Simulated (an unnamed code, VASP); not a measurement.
**InGaSe2: VASP beside the unnamed code**

One calculation is typed for both programs; each brings its own data sets. How far apart do they land? Of the first pair: The structure shown is the start of the unnamed-code relaxation below; VASP solves that cell, so the two are compared at the walk's first step.

Method: plane waves, with VASP 6.6.1 beside it; PBE, in the unnamed code.

## 1. The starting structure

The cell holds 4 atoms: 1 In, 2 Se and 1 Ga. Cell: a = 3.915 Å, b = 3.915 Å, c = 33.643 Å, α = 90.0°, β = 90.0°, γ = 60.0°. As first built, before any earlier steps moved the atoms or strained the cell (in the runner's words): the Ga of the upper face replaced by In in a single layer of GaSe. Vacuum lies along c. The height across the vacuum is the one that the program set for its solve, not the one typed.

## 2. The unnamed code: relaxation, PBE

The unnamed code runs on its default PAW (the set named soft_2) files.

The two programs are compared at the cell with which this relaxation starts, whose forces are those of its first step.

The input, input.yaml:

```yaml
crystal:
  lattice:
    - [3.91454262, 0.0, 0.0]
    - [1.95727131, 3.39009335, 0.0]
    - [0.0, 0.0, 20.74487116]
  atoms:
    - { symbol: In, position: [0.0, 0.0, 0.56086534] }
    - { symbol: Se, position: [0.66666667, 0.66666667, 0.61861566] }
    - { symbol: Se, position: [0.66666667, 0.66666667, 0.38138434] }
    - { symbol: Ga, position: [0.0, 0.0, 0.43908341] }
  periodic: [true, true, false]
kpoints:
  mp_grid: { grid: [8, 8, 1] }
scf:
  occupations: { method: fermi_dirac, width: 0.05 }
hamiltonian:
  xc: pbe
  pseudopotentials: { kind: paw }
output:
  forces: true
  stress: true
relax:
  f_tol: 0.02
  max_steps: 50
  cell: {}
```

On the command line:

```
dft run input.yaml --threads 4 --pin off --max-ram 8192MiB --backend cpu --events-out ev --progress --plain --runs-dir out
```

Numbers of over 12 decimals in the logs are rounded to 6 here.

Log:

```text
Warning: crystal.periodic: the lattice vector that does not repeat stood 0.000° off the slab's normal, 20.745 Å along it as the deck builds it. The run solves the slab on a vector along the normal, 33.643 Å long, with every atom where it was (on the deck's vector they left 15.82 Å outside them, and the widest stretch free of ions among them is 2.53 Å). A fractional position that the run reports is one of the run's ce [...]
crystal.periodic: the lattice vector that does not repeat stood 0.000° off the slab's normal, 20.745 Å along it as the deck builds it. The run solves the slab on a vector along the normal, 33.643 Å long, with every atom where it was (on the deck's vector they left 15.82 Å outside them, and the widest stretch free of ions among them is 2.53 Å). A fractional position that the run reports is one of the run's cell, which [...]
Engine: dft, aarch64-unknown-linux-gnu
Pseudopotentials: kind: paw
Pseudopotential: In, paw, valence charge 13, recommended cutoff 420 eV (normal), In.paw
Pseudopotential: Se, paw, valence charge 16, recommended cutoff 420 eV (normal), Se.paw
Pseudopotential: Ga, paw, valence charge 13, recommended cutoff 420 eV (normal), Ga.paw
Functional definition: PBE
  parameter kappa = 0.804
  parameter beta = 0.066725
  exchange = pbe_x(kappa = kappa, mu = beta*pi^2/3)
  correlation = pbe_c(beta = beta)
Crystal: 4 atoms, lattice volume = 446.461 Å³
Basis set: ecut = 420 eV, 8849 PW (Γ), exchange–correlation on 54×54×450 points (8 copies of the dense FFT grid, shifted against one another)
Bands: 35, of which v1, the nominal top of the filled ones, is band 29 counted from 1 (28 counted from 0)
Symmetry: 6 space group operations
Space group: P3m1 (ITA 156), of the structure as read, at distance tolerance 7.6e-5 Å
k-points: 10 of 64 (time reversal used)
Non-local potential: In, projectors of the file, l = 0: 2, l = 1: 2, l = 2: 2, l = 3: 2
Non-local potential: Se, projectors of the file, l = 0: 2, l = 1: 2, l = 2: 3, l = 3: 1
Non-local potential: Ga, projectors of the file, l = 0: 2, l = 1: 2, l = 2: 3, l = 3: 1
PAW form: soft (Blöchl's): semilocal exchange-correlation on the pseudo side does not see the compensation charge
PAW one-centre angular grid: In, 590 points (default); XC on 64 Gauss nodes
PAW one-centre angular grid: Se, 590 points (default); XC on 64 Gauss nodes
PAW one-centre angular grid: Ga, 590 points (default); XC on 64 Gauss nodes
Initial density: superposition of atomic densities (neutral atoms: chi_scale 0, normalization atom), corrected by the library's trained network
Initial wavefunctions: pseudopotential atomic-orbital guess
Functional: x = pbe(κ = 0.804, μ = 0.219515), c = pbe(β = 0.066725)
[...]
SCF iter   5: F=—  HF=-20321.150037 eV  |F-HF|=—  |Δ(HF+E_count)|=   3.63e-5  Δρ=4.79e-5  dr2=2.07e-5  ethr=2.26e-7  ⟨swp⟩=3.0  Hψ=579  notcnv=0  defer=10
SCF iter   6: F=—  HF=-20321.150037 eV  |F-HF|=—  |Δ(HF+E_count)|=   3.87e-7  Δρ=1.92e-5  dr2=1.53e-6  ethr=3.57e-8  ⟨swp⟩=2.4  Hψ=435  notcnv=0  defer=10
SCF iter   7: F=-20321.150038 eV  HF=-20321.150038 eV  |F-HF|=1.10e-7  |Δ(HF+E_count)|=   7.88e-7  Δρ=5.95e-6  dr2=1.30e-7  ethr=6.90e-10  ⟨swp⟩=6.1  Hψ=1506  notcnv=0
SCF 3 converged in 7 iterations: F = -20321.150038 eV  dr2 = 1.30e-7
relax step   3: F+E_penalty+E_count = -20321.15003797 eV  Δ(F+E_penalty+E_count) = -2.961e-2 eV  max|allowed force component| = 2.819e-2 eV/Å  Δτ_max = 0.0388 Å  P = +0.095 N/m  Ω = 451.879 Å³  energy of the carried Pulay correction = -2.419e-4 eV  fix = [c, alpha, beta]  reactions: c +0.000 N/m  (7 SCF iters, dr2 threshold 4.00e-7 eV, accepted)
[...]
relax step   4: F+E_penalty+E_count = -20321.15014365 eV  Δ(F+E_penalty+E_count) = -1.057e-4 eV  max|allowed force component| = 7.556e-3 eV/Å  Δτ_max = 0.0029 Å  P = +0.054 N/m  Ω = 452.471 Å³  energy of the carried Pulay correction = -2.682e-4 eV  fix = [c, alpha, beta]  reactions: c +0.000 N/m  (6 SCF iters, dr2 threshold 4.96e-8 eV, accepted)
[...]
relax step   5: F+E_penalty+E_count = -20321.15014865 eV  Δ(F+E_penalty+E_count) = -5.000e-6 eV  max|allowed force component| = 2.036e-3 eV/Å  Δτ_max = 0.0005 Å  P = +0.009 N/m  Ω = 452.903 Å³  energy of the carried Pulay correction = -2.873e-4 eV  fix = [c, alpha, beta]  reactions: c +0.000 N/m  (6 SCF iters, dr2 threshold 3.24e-9 eV, accepted)
[...]
relax step   6: F+E_penalty+E_count = -20321.15041198 eV  Δ(F+E_penalty+E_count) = -2.633e-4 eV  max|allowed force component| = 1.968e-3 eV/Å  Δτ_max = 0.0000 Å  P = +0.007 N/m  Ω = 452.903 Å³  fix = [c, alpha, beta]  reactions: c +0.000 N/m  stress off target by 7.43e-3 N/m on what of the cell is left free  SCF on the basis re-selected at this cell (its energy is not comparable with the rows above)  (9 SCF iters)
basis re-selected at this cell: Δ(F+E_penalty+E_count) = -2.633e-4 eV, ΔP = -0.002 N/m vs the last step (what re-selecting the basis moved, of the pressure what is left beyond the Pulay correction that the steps carried, after the strain that the cell walked since its last selection, with what the two solves' SCF thresholds leave and, on support functions, any second-order correction that the steps lacked; it is no m [...]
SCF converged after 9 iterations
Free energy (F): -20321.150412 eV
Harris-Foulkes:  -20321.150412 eV  (|F-HF|=1.73e-9)
Internal energy: -20321.150412 eV  (E = F + TS)
E sigma→0 (E₀):  -20321.150412 eV
Entropy (-TS):   -0.000000 eV (-0.000 meV/atom)
Fermi energy:    -5.147546 eV
--- Per-component energies (eV) ---
  E_band       = -1641.465860
  E_kinetic    = 593.331489
  E_local      = -142935.320580  (includes V_loc(G=0)·N_el)
  E_nonlocal   = -399.461062
  E_hartree    = 70864.527378
  E_xc         = -491.368600
  E_vxc        = -351.591374  (∫ρ·V_xc dr)
  E_paw        = -9966.777547  (= ΣΔE_a)
  E_vpaw       = -277.477643  (= ΣTr[D̂ρ^β])
  E_aug_tail   = -0.001292  (compensation charges beyond the density's cutoff)
  E_ewald      = 62013.919802
  E_smearing   = -0.000000  (= −TS)
  E_closure    = -0.000000  (closes the sum)
  Σ components = -20321.150412   (vs F -20321.150412, Δ=0.00e0)
--- Forces (eV/Å), atoms counted from 1 ---
  atom   1  In     0.00000000     0.00000000    -0.00174379
  atom   2  Se    -0.00000000    -0.00000000     0.00196795
  atom   3  Se    -0.00000000    -0.00000000     0.00070165
  atom   4  Ga     0.00000000     0.00000000    -0.00092539
  max |Σ_I F_I| component: 4.32e-7 eV/Å
--- 2D stress c σ (N/m, compression-positive) ---
        0.007432       0.000000      -0.000000
        0.000000       0.007432      -0.000000
       -0.000000      -0.000000       0.000000
  P = ½ c Tr σ = 0.0074 N/m
--- Relaxed structure (5 steps of the walk, 5 accepted, 1 SCFs on fresh bases) ---
  F+E_penalty+E_count = -20321.15041198 eV   max|allowed force component| = 1.968e-3 eV/Å   (the final SCF, on the basis selected at the relaxed cell)
  cell:  # Å, volume = 452.9032 Å³
    - [3.942686, 0, 0]
    - [1.971343, 3.414466, 0]
    - [0, 0, 33.642666]
  atoms:
    - { symbol: In, position: [3.411175265698064e-18, 0, 0.346049] }
    - { symbol: Se, position: [0.666667, 0.666667, 0.386088] }
    - { symbol: Se, position: [0.666667, 0.666667, 0.233818] }
    - { symbol: Ga, position: [-2.4639820078885483e-18, 0, 0.267261] }
```

It took 17 s on 4 threads of Arm Neoverse V2, shared host; peak memory 0.79 GiB.

## 3. VASP: single point, PBE, start cell, pair 1

The same cell, functional, mesh and smearing now go to VASP, with its own data sets.

Lines of VASP's logs that name or quote its potential files are left out.

The input, INCAR:

```
SYSTEM = InGaSe2
PREC = Accurate
ENCUT = 400
EDIFF = 1E-06
NELM = 120
ISMEAR = -1
SIGMA = 0.05
LREAL = .FALSE.
ALGO = Normal
GGA = PE
NBANDS = 25
LORBIT = 11
LWAVE = .FALSE.
LCHARG = .FALSE.
ISIF = 2
LDIPOL = .TRUE.
IDIPOL = 3
DIPOL = 0.5 0.5 0.308
LVHAR = .TRUE.
LASPH = .TRUE.
GGA_COMPAT = .FALSE.
EFERMI = MIDGAP
NELMDL = -8
KPAR = 2
```

The input, POSCAR:

```
InGaSe2
1.0
    3.9145430000      0.0000000000      0.0000000000
    1.9572710000      3.3900930000      0.0000000000
    0.0000000000      0.0000000000     33.6426660000
In Se Ga
1 2 1
Direct
    0.0000000000      0.0000000000      0.3458429543
    0.6666666667      0.6666666667      0.3814531821
    0.6666666667      0.6666666667      0.2351706907
    0.0000000000      0.0000000000      0.2707493217
```

The input, KPOINTS:

```
Automatic mesh
0
Gamma
8 8 1
0 0 0
```

PAW data sets: In_d, Se and Ga_d (PBE family, release 64).

On the command line:

```
mpirun -np 2 vasp_std
```

Log:

```text
[banner, memory and clock lines left out]
running    2 mpi-ranks, on    1 nodes
 distrk:  each k-point on    1 cores,    2 groups
 distr:  one band on    1 cores,    1 groups

 POSCAR found type information on POSCAR InSeGa
 POSCAR found :  3 types and       4 ions
 LDA part: xc-table for (Slater+PW92), standard interpolation
 POSCAR, INCAR and KPOINTS ok, starting setup
 FFT: planning ... GRIDC
 FFT: planning ... GRID_SOFT
 FFT: planning ... GRID
 WAVECAR not read
 entering main loop
       N       E                     dE             d eps       ncg     rms          rms(c)
DAV:   1     0.254560410935E+03    0.25456E+03   -0.13657E+04   580   0.985E+02
DAV:   2     0.142398103362E+02   -0.24032E+03   -0.23663E+03   604   0.257E+02
DAV:   3    -0.138740109347E+02   -0.28114E+02   -0.27949E+02   694   0.103E+02
DAV:   4    -0.147873302053E+02   -0.91332E+00   -0.91173E+00   646   0.223E+01
DAV:   5    -0.148088669463E+02   -0.21537E-01   -0.21532E-01   741   0.306E+00
DAV:   6    -0.148097061831E+02   -0.83924E-03   -0.83921E-03   760   0.542E-01
DAV:   7    -0.148097253564E+02   -0.19173E-04   -0.19173E-04   784   0.800E-02
DAV:   8    -0.148097263005E+02   -0.94405E-06   -0.94409E-06   680   0.160E-02    0.635E+00
DAV:   9    -0.144591003820E+02    0.35063E+00   -0.73352E-01   663   0.142E+01    0.399E+00
DAV:  10    -0.144264886642E+02    0.32612E-01   -0.45758E-01   795   0.698E+00    0.750E-01
DAV:  11    -0.144231900318E+02    0.32986E-02   -0.56227E-02   783   0.299E+00    0.602E-01
DAV:  12    -0.144235556527E+02   -0.36562E-03   -0.59072E-03   662   0.577E-01    0.280E-01
DAV:  13    -0.144236476401E+02   -0.91987E-04   -0.91124E-04   751   0.310E-01    0.875E-02
DAV:  14    -0.144236813007E+02   -0.33661E-04   -0.36546E-04   655   0.165E-01    0.249E-02
[...]
DAV:  18    -0.144239261083E+02   -0.14517E-03   -0.16921E-05   441   0.165E-02    0.459E-03
DAV:  19    -0.144239764754E+02   -0.50367E-04   -0.38172E-06   491   0.163E-02    0.542E-03
DAV:  20    -0.144240031082E+02   -0.26633E-04   -0.70729E-07   437   0.511E-03    0.184E-03
DAV:  21    -0.144240190260E+02   -0.15918E-04   -0.42541E-07   436   0.562E-03    0.593E-04
DAV:  22    -0.144240284435E+02   -0.94176E-05   -0.18386E-07   444   0.341E-03    0.103E-03
DAV:  23    -0.144240345711E+02   -0.61275E-05   -0.11990E-07   429   0.367E-03    0.269E-04
DAV:  24    -0.144240366016E+02   -0.20305E-05   -0.37766E-08   439   0.163E-03    0.175E-04
DAV:  25    -0.144240375098E+02   -0.90824E-06   -0.42121E-08   427   0.838E-04
   1 F= -.14424038E+02 E0= -.14424038E+02  d E =-.157163E-07
```

Hardware: 2 MPI ranks of AMD EPYC 7571, shared host.

[end of part 1 of 2]

[Lines on the potential files, build, host, timing and source positions are cut from VASP's logs without a mark.]

[Logs are printed without paths, hosts, clocks, repeated set-up lines and the standing remarks that a program may print on its own settings, such as how far it seeks lower states.]

[Hosts, paths, dates, database ids (printed as entryN), source tags and the programs' standing remarks are cut or masked in the printed files.]

[VASP runs that did not converge can be left out without a line of their own.]
